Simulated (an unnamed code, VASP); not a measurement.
# P2O5 (Pnma) in two plane-wave programs, part 2 of 3

Aim: how closely do two programs agree when they are given the same cell, functional and k mesh? Of the first pair: The structure shown is the start of the unnamed-code relaxation below; VASP solves that cell, so the two are compared at the walk's first step.

VASP 6.6.1 and the unnamed code.

So far: The structure; the unnamed code: relaxation, PBE.

### 3. VASP: single point, PBE, start cell, pair 1

Level of this step: PBE; plane waves and PAW (P, O) (VASP).

The same cell, functional, mesh and smearing now go to VASP, with its own data sets.

Lines of VASP's logs that name or quote its potential files are left out.

INCAR reads:

```
SYSTEM = P2O5
PREC = Accurate
ENCUT = 520
EDIFF = 1E-06
NELM = 120
ISMEAR = -1
SIGMA = 0.01
LREAL = .FALSE.
ALGO = Normal
GGA = PE
NBANDS = 100
LORBIT = 11
LWAVE = .FALSE.
LCHARG = .FALSE.
ISIF = 2
LASPH = .TRUE.
GGA_COMPAT = .FALSE.
EFERMI = MIDGAP
KPAR = 4
```

POSCAR reads:

```
P2O5
1.0
    9.1915940000      0.0000000000      0.0000000000
    0.0000000000      4.8899920000      0.0000000000
    0.0000000000      0.0000000000      7.2067650000
P O
8 20
Direct
    0.2454019401      0.2500000000      0.7147217926
    0.7545981687      0.7500000000      0.2852781380
    0.2545981687      0.7500000000      0.2147217926
    0.7454019401      0.2500000000      0.7852781380
    0.4016039547      0.2500000000      0.3502155960
    0.5983961541      0.7500000000      0.6497843346
    0.0983961541      0.7500000000      0.8502155960
    0.9016039547      0.2500000000      0.1497843346
    0.2787820317      0.2500000000      0.5007501285
    0.7212180771      0.7500000000      0.4992498021
    0.2212180771      0.7500000000      0.0007501285
    0.7787820317      0.2500000000      0.9992498021
    0.3644964627      0.2500000000      0.8445592093
    0.6355036461      0.7500000000      0.1554407213
    0.1355036461      0.7500000000      0.3445592093
    0.8644964627      0.2500000000      0.6554407213
    0.5523231063      0.2500000000      0.4103782002
    0.4476770025      0.7500000000      0.5896217304
    0.9476770025      0.7500000000      0.9103782002
    0.0523231063      0.2500000000      0.0896217304
    0.1389772547      0.9985350180      0.7236241920
    0.8610228541      0.4985350180      0.2763757386
    0.3610228541      0.0014649820      0.2236241920
    0.6389772547      0.5014649820      0.7763757386
    0.8610228541      0.0014649820      0.2763757386
    0.1389772547      0.5014649820      0.7236241920
    0.6389772547      0.9985350180      0.7763757386
    0.3610228541      0.4985350180      0.2236241920
```

KPOINTS reads:

```
Automatic mesh
0
Gamma
3 6 4
0 0 0
```

The projector-augmented-wave data sets are P and O (PBE family, release 64).

Command:

```bash
mpirun -np 4 vasp_std
```

Numbers of over 12 decimals in the logs are rounded to 6 here.

Log:

```text
[banner, memory and clock lines left out]
running    4 mpi-ranks, on    1 nodes
 distrk:  each k-point on    1 cores,    4 groups
 distr:  one band on    1 cores,    1 groups

 POSCAR found type information on POSCAR P O
 POSCAR found :  2 types and      28 ions
|                                                                             |
|               ----> ADVICE to this user running VASP <----                  |
|                                                                             |
|     You have a (more or less) 'large supercell' and for larger cells it     |
|     might be more efficient to use real-space projection operators.         |
|     Therefore, try LREAL= Auto in the INCAR file.                           |
|     Mind: For very accurate calculation, you might also keep the            |
|     reciprocal projection scheme (i.e. LREAL=.FALSE.).                      |
|                                                                             |

 LDA part: xc-table for (Slater+PW92), standard interpolation
 POSCAR, INCAR and KPOINTS ok, starting setup
 FFT: planning ... GRIDC
 FFT: planning ... GRID_SOFT
 FFT: planning ... GRID
 WAVECAR not read
 entering main loop
       N       E                     dE             d eps       ncg     rms          rms(c)
DAV:   1     0.110314602277E+04    0.11031E+04   -0.88432E+04  4800   0.152E+03
DAV:   2    -0.151554023307E+03   -0.12547E+04   -0.12238E+04  5868   0.358E+02
DAV:   3    -0.223530101148E+03   -0.71976E+02   -0.71535E+02  5736   0.916E+01
DAV:   4    -0.224737620692E+03   -0.12075E+01   -0.12024E+01  6008   0.123E+01
DAV:   5    -0.224763542706E+03   -0.25922E-01   -0.25880E-01  5736   0.172E+00    0.633E+01
DAV:   6    -0.196248371522E+03    0.28515E+02   -0.10998E+02  5520   0.349E+01    0.323E+01
DAV:   7    -0.196268403587E+03   -0.20032E-01   -0.69735E+00  5872   0.843E+00    0.811E+00
DAV:   8    -0.196169097826E+03    0.99306E-01   -0.62333E-01  5688   0.291E+00    0.293E+00
DAV:   9    -0.196158028522E+03    0.11069E-01   -0.84499E-02  6240   0.158E+00    0.900E-01
DAV:  10    -0.196164773292E+03   -0.67448E-02   -0.27947E-02  5744   0.668E-01    0.488E-01
DAV:  11    -0.196164679267E+03    0.94025E-04   -0.34339E-03  6120   0.310E-01    0.162E-01
DAV:  12    -0.196164917490E+03   -0.23822E-03   -0.67149E-04  5632   0.103E-01    0.423E-02
DAV:  13    -0.196164949244E+03   -0.31754E-04   -0.40194E-05  5680   0.257E-02    0.325E-02
DAV:  14    -0.196164950766E+03   -0.15221E-05   -0.10512E-05  5624   0.152E-02    0.673E-03
DAV:  15    -0.196164950764E+03    0.23465E-08   -0.17545E-06  3584   0.577E-03
   1 F= -.19616495E+03 E0= -.19616495E+03  d E =0.000000E+00
```

Parts of OUTCAR (step 3):

```text
ion  position               nearest neighbor table
   1  0.245  0.250  0.715-  13 1.44   9 1.57  21 1.57  26 1.57
   2  0.755  0.750  0.285-  14 1.44  10 1.57  22 1.57  25 1.57
   3  0.255  0.750  0.215-  15 1.44  11 1.57  23 1.57  28 1.57
   4  0.745  0.250  0.785-  16 1.44  12 1.57  24 1.57  27 1.57
   5  0.402  0.250  0.350-  17 1.45  23 1.56  28 1.56   9 1.57
   6  0.598  0.750  0.650-  18 1.45  24 1.56  27 1.56  10 1.57
   7  0.098  0.750  0.850-  19 1.45  21 1.56  26 1.56  11 1.57
   8  0.902  0.250  0.150-  20 1.45  22 1.56  25 1.56  12 1.57
   9  0.279  0.250  0.501-   5 1.57   1 1.57
  10  0.721  0.750  0.499-   6 1.57   2 1.57
  11  0.221  0.750  0.001-   7 1.57   3 1.57
  12  0.779  0.250  0.999-   8 1.57   4 1.57
  13  0.364  0.250  0.845-   1 1.44
  14  0.636  0.750  0.155-   2 1.44
  15  0.136  0.750  0.345-   3 1.44
  16  0.864  0.250  0.655-   4 1.44
  17  0.552  0.250  0.410-   5 1.45
  18  0.448  0.750  0.590-   6 1.45
  19  0.948  0.750  0.910-   7 1.45
  20  0.052  0.250  0.090-   8 1.45
  21  0.139  0.999  0.724-   7 1.56   1 1.57
  22  0.861  0.499  0.276-   8 1.56   2 1.57
  23  0.361  0.001  0.224-   5 1.56   3 1.57
  24  0.639  0.501  0.776-   6 1.56   4 1.57
  25  0.861  0.001  0.276-   8 1.56   2 1.57
  26  0.139  0.501  0.724-   7 1.56   1 1.57
  27  0.639  0.999  0.776-   6 1.56   4 1.57
  28  0.361  0.499  0.224-   5 1.56   3 1.57

  LATTYP: Found a simple orthorhombic cell.
 ALAT       =     4.8899920000
 B/A-ratio  =     1.4737784847
 C/A-ratio  =     1.8796746498

 Subroutine GETGRP returns: Found  8 space group operations
 (whereof  2 operations were pure point group operations)

The static configuration has the point symmetry S_2 .
 The point group associated with its full space group is D_2h.

 Found     24 irreducible k-points:

   k-points           NKPTS =     24   k-points in BZ     NKDIM =     24   number of bands    NBANDS=    100

   dimension x,y,z NGX =    70 NGY =   36 NGZ =   54
   dimension x,y,z NGXF=   140 NGYF=   72 NGZF=  108

   ENCUT  =  520.0 eV  38.22 Ry    6.18 a.u.  17.09  9.09 13.40*2*pi/ulx,y,z

   NELECT =     160.0000    total number of electrons

 k-points in reciprocal lattice and weights: Automatic mesh
   0.00000000  0.00000000  0.00000000       0.014
   0.33333333  0.00000000  0.00000000       0.028
   0.00000000  0.16666667  0.00000000       0.028
   0.33333333  0.16666667  0.00000000       0.056
   0.00000000  0.33333333  0.00000000       0.028
   0.33333333  0.33333333  0.00000000       0.056
   0.00000000  0.50000000  0.00000000       0.014
   0.33333333  0.50000000  0.00000000       0.028
   0.00000000  0.00000000  0.25000000       0.028
[...]
0.00000000  0.50000000  0.50000000       0.014
   0.33333333  0.50000000  0.50000000       0.028

 average (electrostatic) potential at core
       1 -87.9374       2 -87.9374       3 -87.9374       4 -87.9374       5 -88.1233
       6 -88.1232       7 -88.1233       8 -88.1233       9 -74.0690      10 -74.0690
      11 -74.0690      12 -74.0690      13 -71.0923      14 -71.0923      15 -71.0923
      16 -71.0923      17 -71.4163      18 -71.4163      19 -71.4163      20 -71.4163
      21 -73.9425      22 -73.9425      23 -73.9425      24 -73.9425      25 -73.9425
      26 -73.9425      27 -73.9425      28 -73.9426

 E-fermi :   4.3317

 k-point     1 :       0.0000    0.0000    0.0000
  band No.  band energies     occupation
    ...
     76       1.1478      2.00000
     77       1.3128      2.00000
     78       1.3868      2.00000
     79       1.4100      2.00000
     80       1.5834      2.00000
     81       7.0773      0.00000
     82       7.5753      0.00000
     83       8.4608      0.00000
     84       8.6352      0.00000
     85       9.0962      0.00000
    ...

 k-point     2 :       0.3333    0.0000    0.0000
  band No.  band energies     occupation
    ...
     76       1.1641      2.00000
     77       1.1774      2.00000
     78       1.2513      2.00000
     79       1.5246      2.00000
     80       1.5743      2.00000
     81       7.2599      0.00000
     82       7.5098      0.00000
     83       8.4897      0.00000
     84       8.5735      0.00000
     85       9.0906      0.00000
    ...

 k-point     3 :       0.0000    0.1667    0.0000
  band No.  band energies     occupation
    ...
     76       1.2711      2.00000
     77       1.2845      2.00000
     78       1.3463      2.00000
     79       1.3544      2.00000
     80       1.4222      2.00000
     81       7.4709      0.00000
     82       7.9508      0.00000
     83       8.7494      0.00000
     84       8.9710      0.00000
     85       9.3030      0.00000
    ...

  Total       18.3057050     14.2372595     15.7509686      0.0000000      0.0000000      0.0000000
  in kB       90.5435880     70.4202628     77.9073633      0.0000000      0.0000000      0.0000000
  external PRESSURE =      79.6237380 kB  Pullay stress =       0.0000000 kB

  energy-cutoff  :      520.00
  volume of cell :      323.92
      direct lattice vectors                 reciprocal lattice vectors
     9.191594000  0.000000000  0.000000000     0.108795058  0.000000000  0.000000000
     0.000000000  4.889992000  0.000000000     0.000000000  0.204499312  0.000000000
     0.000000000  0.000000000  7.206765000     0.000000000  0.000000000  0.138758514

 POSITION                                       TOTAL-FORCE (eV/Angst)
 -----------------------------------------------------------------------------------
      2.25564      1.22250      5.15083        -0.044015      0.000000     -0.070695
      6.93596      3.66749      2.05593         0.044015      0.000000      0.070695
      2.34016      3.66749      1.54745         0.044015      0.000000     -0.070695
      6.85143      1.22250      5.65932        -0.044015      0.000000      0.070695
      3.69138      1.22250      2.52392        -0.064771      0.000000      0.048295
      5.50021      3.66749      4.68284         0.064771      0.000000     -0.048295
      0.90442      3.66749      6.12730         0.064771      0.000000      0.048295
      8.28718      1.22250      1.07946        -0.064771      0.000000     -0.048295
      2.56245      1.22250      3.60879        -0.369900      0.000000     -0.153234
      6.62914      3.66749      3.59798         0.369900      0.000000      0.153234
      2.03335      3.66749      0.00541         0.369900      0.000000     -0.153234
      7.15825      1.22250      7.20136        -0.369900      0.000000      0.153234
      3.35030      1.22250      6.08654         0.719410      0.000000      0.624754
      5.84129      3.66749      1.12022        -0.719410      0.000000     -0.624754
      1.24549      3.66749      2.48316        -0.719410      0.000000      0.624754
      7.94610      1.22250      4.72361         0.719410      0.000000     -0.624754
      5.07673      1.22250      2.95750         0.773587      0.000000      0.186090
      4.11487      3.66749      4.24927        -0.773587      0.000000     -0.186090
      8.71066      3.66749      6.56088        -0.773587      0.000000      0.186090
      0.48093      1.22250      0.64588         0.773587      0.000000     -0.186090
      1.27742      4.88283      5.21499        -0.242988      0.003415     -0.371038
      7.91417      2.43783      1.99177         0.242988      0.003415      0.371038
      3.31838      0.00716      1.61161         0.242988     -0.003415     -0.371038
      5.87322      2.45216      5.59516        -0.242988     -0.003415      0.371038
      7.91417      0.00716      1.99177         0.242988     -0.003415      0.371038
      1.27742      2.45216      5.21499        -0.242988     -0.003415     -0.371038
      5.87322      4.88283      5.59516        -0.242988      0.003415      0.371038
      3.31838      2.43783      1.61161         0.242988      0.003415     -0.371038
 -----------------------------------------------------------------------------------
    total drift:                               -0.000573     -0.000297      0.001217

  FREE ENERGIE OF THE ION-ELECTRON SYSTEM (eV)
  ---------------------------------------------------
  free  energy   TOTEN  =      -196.1649507636 eV

  energy  without entropy=     -196.1649507636  energy(sigma->0) =     -196.16495076

 total charge
# of ion       s       p       d       tot
------------------------------------------
    1        0.907   1.513   0.000   2.420
    2        0.907   1.513   0.000   2.420
    3        0.907   1.513   0.000   2.420
    4        0.907   1.513   0.000   2.420
    5        0.902   1.507   0.000   2.409
    6        0.902   1.507   0.000   2.409
    7        0.902   1.507   0.000   2.409
    8        0.902   1.507   0.000   2.409
    9        1.553   3.739   0.000   5.293
   10        1.553   3.739   0.000   5.293
   11        1.553   3.739   0.000   5.293
   12        1.553   3.739   0.000   5.293
   13        1.595   3.558   0.000   5.153
   14        1.595   3.558   0.000   5.153
   15        1.595   3.558   0.000   5.153
   16        1.595   3.558   0.000   5.153
   17        1.587   3.576   0.000   5.163
   18        1.587   3.576   0.000   5.163
   19        1.587   3.576   0.000   5.163
   20        1.587   3.576   0.000   5.163
   21        1.555   3.730   0.000   5.286
   22        1.555   3.730   0.000   5.286
   23        1.555   3.730   0.000   5.286
   24        1.555   3.730   0.000   5.286
   25        1.555   3.730   0.000   5.286
   26        1.555   3.730   0.000   5.286
   27        1.555   3.730   0.000   5.286
   28        1.555   3.730   0.000   5.286
--------------------------------------------------
tot         38.623  85.415   0.000 124.038

[... 3 further parts left out ...]
```

The run ends at a pressure of 7.96 GPa, with forces up to 0.95 eV/Å.

### 4. Comparison

Known differences besides the potentials themselves: the cutoff is 420 eV in the unnamed code and 520 eV in VASP. Total energies have different zeros and are not compared.

Forces on 10 of the 28 atoms, those with the largest forces and the largest differences (eV/Å; atoms numbered as in POSCAR):

| atom | unnamed code x, y, z | VASP x, y, z |
| --- | --- | --- |
| O13 | 0.792, 0.000, 0.691 | 0.719, 0.000, 0.625 |
| O14 | -0.792, 0.000, -0.691 | -0.719, 0.000, -0.625 |
| O15 | -0.792, 0.000, 0.691 | -0.719, 0.000, 0.625 |
| O16 | 0.792, 0.000, -0.691 | 0.719, 0.000, -0.625 |
| O18 | -0.852, 0.000, -0.202 | -0.774, 0.000, -0.186 |
| O19 | -0.852, 0.000, 0.202 | -0.774, 0.000, 0.186 |
| O20 | 0.852, 0.000, -0.202 | 0.774, 0.000, -0.186 |
| O25 | 0.315, -0.007, 0.472 | 0.243, -0.003, 0.371 |
| O26 | -0.315, -0.007, -0.472 | -0.243, -0.003, -0.371 |
| O27 | -0.315, 0.007, 0.472 | -0.243, 0.003, 0.371 |

The forces differ by 62 meV/Å r.m.s., which is 19.4 % of the r.m.s. force of 0.317 eV/Å (both taken over all components).

### 5. The unnamed code: relaxation, PBE

This run makes the geometry at which the two programs are then compared. The cell compared in this pair holds 357.13 Å³, against 323.92 Å³ for the pair before.

The structure compared here is the end of the unnamed-code relaxation.

This is the run of step 2 again, met here at its other cell.

(Part 2 of 3 ends here.)

[Lines on the potential files, build, host, timing and source positions are cut from VASP's logs without a mark.]

[Logs are printed without paths, hosts, clocks, repeated set-up lines and the standing remarks that a program may print on its own settings, such as how far it seeks lower states.]

[Hosts, paths, dates, database ids (printed as entryN), source tags and the programs' standing remarks are cut or masked in the printed files.]

[VASP runs that did not converge can be left out without a line of their own.]
